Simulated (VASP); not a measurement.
# NdTe (Fm-3m) in VASP: reference runs, part 2 of 2

VASP 6.6.1.

## Step 3: Single point, PBE, collinear spin, ferromagnetic start (atoms moved at random, drawn with an rms of 0.05 Å)

INCAR

```
SYSTEM = NdTe
  ALGO = Normal
  EDIFF = 1E-7
  ENCUT = 520
  GGA = PE
  ISIF = 2
  ISMEAR = -1
  ISPIN = 2
  LASPH = .TRUE.
  LCHARG = .FALSE.
  LMAXMIX = 6
  LORBIT = 11
  LREAL = .FALSE.
  LWAVE = .FALSE.
  MAGMOM = 3 0
  NBANDS = 21
  NELM = 150
  PREC = Accurate
  SIGMA = 0.05
```

KPOINTS

```
k-points
0
G
  7 7 7
  0 0 0
```

POSCAR

```
NdTe
1.0
    0.0000000000      3.1310000000      3.1310000000
    3.1310000000      0.0000000000      3.1310000000
    3.1310000000      3.1310000000      0.0000000000
Nd Te
1 1
Direct
    0.0061900000      0.0006200000     -0.0096790000
    0.5012620000      0.4989380000      0.5035870000
```

Potentials or basis: VASP PAW PBE potentials, release 64 (Nd, Te).

The run is started by

```console
$ cat potpaw_PBE.64/Nd/POTCAR potpaw_PBE.64/Te/POTCAR > POTCAR
$ mpirun -np 1 vasp_std > vasp.out
```

OUTCAR:

```text
SYSTEM = NdTe
   EDIFF = 1E-7
   ENCUT = 520
   GGA = PE
   ISIF = 2
   ISMEAR = -1
   ISPIN = 2
   LASPH = .TRUE.
   LORBIT = 11
   LREAL = .FALSE.
   NELM = 150
   PREC = Accurate

 ion  position               nearest neighbor table
   1  0.006  0.001  0.990-   2 3.09   2 3.11   2 3.11   2 3.15   2 3.16   2 3.17
   2  0.501  0.499  0.504-   1 3.09   1 3.11   1 3.11   1 3.15   1 3.16   1 3.17

  LATTYP: Found a face centered cubic cell.
 ALAT       =     6.2620000000

  Lattice vectors:

 A1 = (   0.0000000000,   3.1310000000,   3.1310000000)
 A2 = (   3.1310000000,   0.0000000000,   3.1310000000)
 A3 = (   3.1310000000,   3.1310000000,   0.0000000000)

Analysis of symmetry for initial positions (statically):
=====================================================================
 Subroutine PRICEL returns:
 Original cell was already a primitive cell.

 Routine SETGRP: Setting up the symmetry group for a
 face centered cubic supercell.

 Subroutine GETGRP returns: Found  1 space group operations
 (whereof  1 operations were pure point group operations)
 out of a pool of 48 trial point group operations.

The static configuration has the point symmetry C_1 .

Analysis of symmetry for dynamics (positions and initial velocities):
=====================================================================
 Subroutine PRICEL returns:
 Original cell was already a primitive cell.

 Routine SETGRP: Setting up the symmetry group for a
 face centered cubic supercell.

 Subroutine GETGRP returns: Found  1 space group operations
 (whereof  1 operations were pure point group operations)
 out of a pool of 48 trial point group operations.

The dynamic configuration has the point symmetry C_1 .

Analysis of structural, dynamic, and magnetic symmetry:
=====================================================================
 Subroutine PRICEL returns:
 Original cell was already a primitive cell.

 Routine SETGRP: Setting up the symmetry group for a
[... 150 lines left out ...]
  ---------------------------------------------------
  free energy    TOTEN  =       -12.84715147 eV

  energy without entropy =      -12.81077771  energy(sigma->0) =      -12.82896459

 E-fermi :   6.8257     XC(G=0):  -9.8833

 val. band max:        6.8237251142   @ k =   0.4286  -0.4286  -0.4286
 cond. band min:       6.8435182327   @ k =  -0.2857   0.4286   0.2857
 fundamental gap:      0.0197931185
 Fermi energy:         6.8256837253

 spin component 1

 k-point     1 :       0.0000    0.0000    0.0000
  band No.  band energies     occupation
      1     -30.7730      1.00000
      2     -12.0360      1.00000
      3     -12.0352      1.00000
      4     -12.0350      1.00000
      5      -5.5584      1.00000
      6       4.7057      1.00000
[... 565 lines left out ...]
     20       9.9738      0.00000
     21      12.5004      0.00000

 [... further k-points ...]

 spin component 2

 k-point     1 :       0.0000    0.0000    0.0000
  band No.  band energies     occupation
      1     -29.1975      1.00000
      2     -10.8429      1.00000
      3     -10.8414      1.00000
      4     -10.8409      1.00000
      5      -5.5147      1.00000
      6       4.8841      1.00000
[... 565 lines left out ...]
     20      10.5115      0.00000
     21      12.8987      0.00000

 [... further k-points ...]

------------------------ aborting loop because EDIFF is reached ----------------------------------------

  FORCE on cell =-STRESS in cart. coord.  units (eV):
  Direction    XX          YY          ZZ          XY          YZ          ZX
  --------------------------------------------------------------------------------------
  -------------------------------------------------------------------------------------
  Total        1.8097917      1.7836000      1.7743716     -0.0085824      0.0051347      0.0070846
  in kB       47.2345720     46.5509815     46.3101271     -0.2239959      0.1340121      0.1849033
  external PRESSURE =      46.6985602 kB  Pullay stress =       0.0000000 kB

 VOLUME and BASIS-vectors are now :
 -----------------------------------------------------------------------------
  energy-cutoff  :      520.00
  volume of cell :       61.39
      direct lattice vectors                 reciprocal lattice vectors
     0.000000000  3.131000000  3.131000000    -0.159693389  0.159693389  0.159693389
     3.131000000  0.000000000  3.131000000     0.159693389 -0.159693389  0.159693389
     3.131000000  3.131000000  0.000000000     0.159693389  0.159693389 -0.159693389

 POSITION                                       TOTAL-FORCE (eV/Angst)
 -----------------------------------------------------------------------------------
      3.10264      3.12008      0.02132         0.226038      0.162248     -0.128566
      3.13891      3.14618      3.13163        -0.226038     -0.162248      0.128566
 -----------------------------------------------------------------------------------
    total drift:                                0.000045     -0.000103     -0.000141

  FREE ENERGIE OF THE ION-ELECTRON SYSTEM (eV)
  ---------------------------------------------------
  free  energy   TOTEN  =       -12.8471514714 eV

  energy  without entropy=      -12.8107777081  energy(sigma->0) =      -12.82896459

 total charge

# of ion       s       p       d       f       tot
--------------------------------------------------
    1        1.981   5.466   0.457   3.365  11.270
    2        1.342   2.160   0.033   0.000   3.534
--------------------------------------------------
tot          3.323   7.626   0.490   3.365  14.804

 magnetization (x)

# of ion       s       p       d       f       tot
--------------------------------------------------
    1       -0.015  -0.124   0.086   3.302   3.249
    2       -0.006  -0.048   0.012   0.000  -0.041
--------------------------------------------------
tot         -0.021  -0.172   0.099   3.302   3.207
```

stdout:

```text
POSCAR found type information on POSCAR NdTe
 POSCAR found :  2 types and       2 ions
 scaLAPACK will be used
 LDA part: xc-table for (Slater+PW92), standard interpolation
 POSCAR, INCAR and KPOINTS ok, starting setup
 FFT: planning ... GRIDC
 FFT: planning ... GRID_SOFT
 FFT: planning ... GRID
 WAVECAR not read
 entering main loop
```

Run time: 16 min. Hardware: 1 thread of Intel Xeon Platinum 8375C at 2.90GHz (Ice Lake), shared host; peak memory 0.53 GiB.

What came out:

```yaml
Free_energy: -12.8472 eV
Pressure: 4.7 GPa
Largest_force: 0.307 eV/Å
Band_gap_on_the_k_mesh: none (metal or under the smearing width)
Net_moment: 3.70 μB per cell
Site_moments: Nd +3.25; Te -0.04 μB
Valence_electrons_inside_the_program's_atomic_spheres: Nd 11.27; Te 3.53
```

Forces in eV/Å, atoms in the order of the input:
```
Nd   0.226  0.162 -0.129
Te  -0.226 -0.162  0.129
```

Stress tensor (GPa, compression positive):
```
 4.72 -0.02  0.02
-0.02  4.66  0.01
 0.02  0.01  4.63
```

Caveat: the magnetic or orbital state may not be the lowest; spin-orbit coupling is left out, which moves the levels of the heavy elements; without U or exact exchange the f levels are misplaced, which can shift volumes. The state reached can hang on the start; a lower one may exist.
